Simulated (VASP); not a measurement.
# ScS: input slips in a relaxation and what they do, part 2 of 2

Aim: see how common mistakes in a VASP relaxation show up, on ScS. The starting structure is a measured crystal structure from the Crystallography Open Database.

VASP 6.6.1.

Results so far: reference 17.09 Å³ an atom.

The database entry behind the starting cell differs from later determinations by our own check (about 0.5 % short, Sc-poor sample), so it need not match the best structure at ambient conditions.

### 5. Relaxation with too few electronic steps (continued)

Level of this step: PBEsol; plane waves and PAW (Sc_sv, S) (VASP).

Parts of OUTCAR (step 5):

```text
  Total        0.0015437      0.0015437      0.0015437      0.0000000      0.0000000      0.0000000
  in kB        0.0723282      0.0723282      0.0723282      0.0000000      0.0000000      0.0000000
  external PRESSURE =       0.0723282 kB  Pullay stress =       0.0000000 kB

 POSITION                                       TOTAL-FORCE (eV/Angst)
 -----------------------------------------------------------------------------------
      2.57621      2.57621      2.57621        -0.000000      0.000000     -0.000000
      0.00000      0.00000      0.00000         0.000000     -0.000000      0.000000
 -----------------------------------------------------------------------------------
    total drift:                                0.000000      0.000000      0.000000

  FREE ENERGIE OF THE ION-ELECTRON SYSTEM (eV)
  ---------------------------------------------------
  free  energy   TOTEN  =       -14.9649315408 eV

  energy  without entropy=      -14.9655541368  energy(sigma->0) =      -14.96513907

[... 2 parts as in an earlier step ...]

[... 2 further parts left out ...]
[key lines of the parts left out:]
E-fermi :   7.7869
```

The search for the minimum reports success, but an electronic loop had used up its NELM cycles before it reached EDIFF, so the run counts as unconverged.

### 6. Relaxation with a smearing far too wide

A slip made on purpose: a smearing far too wide. Against step 2 the input has ISMEAR = 0 and SIGMA = 2 (also changed: NELM).

Contents of INCAR:

```
SYSTEM = ScS
PREC = Accurate
ENCUT = 450
EDIFF = 1E-06
NELM = 60
ISMEAR = 0
SIGMA = 2
LREAL = .FALSE.
ALGO = Normal
GGA = PS
NBANDS = 14
LORBIT = 11
LWAVE = .FALSE.
LCHARG = .FALSE.
KPAR = 2
IBRION = 2
NSW = 50
ISIF = 3
EDIFFG = -0.01
```

Contents of POSCAR:

```
ScS
1.0
    0.0000000000      2.5830000000      2.5830000000
    2.5830000000      0.0000000000      2.5830000000
    2.5830000000      2.5830000000      0.0000000000
Sc S
1 1
Direct
    0.5000000000      0.5000000000      0.5000000000
    0.0000000000      0.0000000000      0.0000000000
```

Contents of KPOINTS:

```
Automatic mesh
0
Gamma
10 10 10
0 0 0
```

Potentials, in the order of the species: Sc_sv and S (PBE family, release 64).

Command:

```sh
> mpirun -np 2 vasp_std
```

What it wrote:

```text
[... set-up lines as in an earlier step ...]
 entering main loop
       N       E                     dE             d eps       ncg     rms          rms(c)
DAV:   1     0.145613938253E+03    0.14561E+03   -0.76978E+03  1348   0.106E+03
DAV:   2    -0.824647612519E+01   -0.15386E+03   -0.14838E+03  1330   0.369E+02
DAV:   3    -0.169456223730E+02   -0.86991E+01   -0.84395E+01  2044   0.851E+01
DAV:   4    -0.171680274037E+02   -0.22241E+00   -0.22182E+00  1656   0.116E+01
[...]
DAV:  11    -0.159216314714E+02    0.11366E-04   -0.62955E-05  2066   0.110E-01    0.884E-03
DAV:  12    -0.159216304526E+02    0.10188E-05   -0.43654E-06  1866   0.240E-02    0.817E-03
DAV:  13    -0.159216302859E+02    0.16670E-06   -0.59241E-07   712   0.135E-02
 -----------------------------------------------------------------------------
|                                                                             |
|               ----> ADVICE to this user running VASP <----                  |
|                                                                             |
[...]
-----------------------------------------------------------------------------
|                                                                             |
|               ----> ADVICE to this user running VASP <----                  |
|                                                                             |
|     Your highest band is occupied at some k-points! Unless you are          |
|     performing a calculation for an insulator or semiconductor, without     |
|     unoccupied bands, you have included TOO FEW BANDS!! Please increase     |
|     the parameter NBANDS in file INCAR to ensure that the highest band      |
|     is unoccupied at all k-points. It is always recommended to include      |
|     a few unoccupied bands to accelerate the convergence of                 |
|     molecular-dynamics runs (even for insulators or semiconductors),        |
|     since the presence of unoccupied bands improves wavefunction            |
|     prediction and helps to suppress 'band-crossings'.                      |
|                                                                             |
 -----------------------------------------------------------------------------

   3 F= -.15944922E+02 E0= -.15011928E+02  d E =-.232920E-01
[...]
reached required accuracy - stopping structural energy minimisation
```

It took 33 s on 2 MPI ranks of AMD EPYC 7R43, shared host; peak memory 0.28 GiB; 64 s of CPU time.

From OUTCAR (step 6):

```text
  Total        0.0021556      0.0021556      0.0021556      0.0000000      0.0000000     -0.0000000
  in kB        0.0954693      0.0954693      0.0954693      0.0000000      0.0000000     -0.0000000
  external PRESSURE =       0.0954693 kB  Pullay stress =       0.0000000 kB

 POSITION                                       TOTAL-FORCE (eV/Angst)
 -----------------------------------------------------------------------------------
      2.62499      2.62499      2.62499        -0.000000      0.000000     -0.000000
      0.00000      0.00000      0.00000         0.000000     -0.000000      0.000000
 -----------------------------------------------------------------------------------
    total drift:                                0.000000      0.000000      0.000000

  FREE ENERGIE OF THE ION-ELECTRON SYSTEM (eV)
  ---------------------------------------------------
  free  energy   TOTEN  =       -15.9449223301 eV

  energy  without entropy=      -14.0789332405  energy(sigma->0) =      -15.01192779

[... 2 parts as in an earlier step ...]

[... 2 further parts left out ...]
[key lines of the parts left out:]
E-fermi :   6.6458
```

With a smearing far too wide the cell ends at 18.088 Å³ an atom, +5.84 % from the reference.

### 7. Comparison

| run | ended | volume (Å³/atom) | change (%) | pressure left (GPa) | core minutes |
| --- | --- | --- | --- | --- | --- |
| reference | converged | 17.09 | - | 0.01 | 0.933 |
| a functional's name that the tag doesn't take | stopped by VASP | - | - | - | 0.0933 |
| a cutoff far too low | stopped by VASP | - | - | - | 0.167 |
| too few electronic steps | not converged | - | - | - | 1.4 |
| a smearing far too wide | converged | 18.088 | 5.84 | 0.01 | 1.1 |

Core minutes are wall time times ranks, summed over the relaxations behind a row (those for a bulk modulus apart), on shared hosts.

### 8. Outcome

```yaml
volume_of_the_reference: 17.09 Å³/atom
volume_against_the_reference_a_smearing_far_too_wide: +5.84 %
run_with_a_functional_s_name_that_the_tag_doesn_t_take: stopped by VASP
run_with_a_cutoff_far_too_low: stopped by VASP
run_with_too_few_electronic_steps: not converged
```

In words: VASP stopped by itself in the runs with a functional's name that the tag doesn't take and a cutoff far too low. The run with too few electronic steps didn't converge. Finished, but with signs in the output that stand out against the reference: a smearing far too wide, with the volume changed by +5.8 % (signs: a warning that the highest band is occupied, 4.6 GPa at the first ionic step (reference: -0.9 GPa) and a large entropy term in the energy). Further runs on this material are not shown.

[Lines on the potential files, build, host, timing and source positions are cut from VASP's logs without a mark.]

[Logs are printed without paths, hosts, clocks, repeated set-up lines and the standing remarks that a program may print on its own settings, such as how far it seeks lower states.]

[Hosts, paths, dates, database ids (printed as entryN), source tags and the programs' standing remarks are cut or masked in the printed files.]
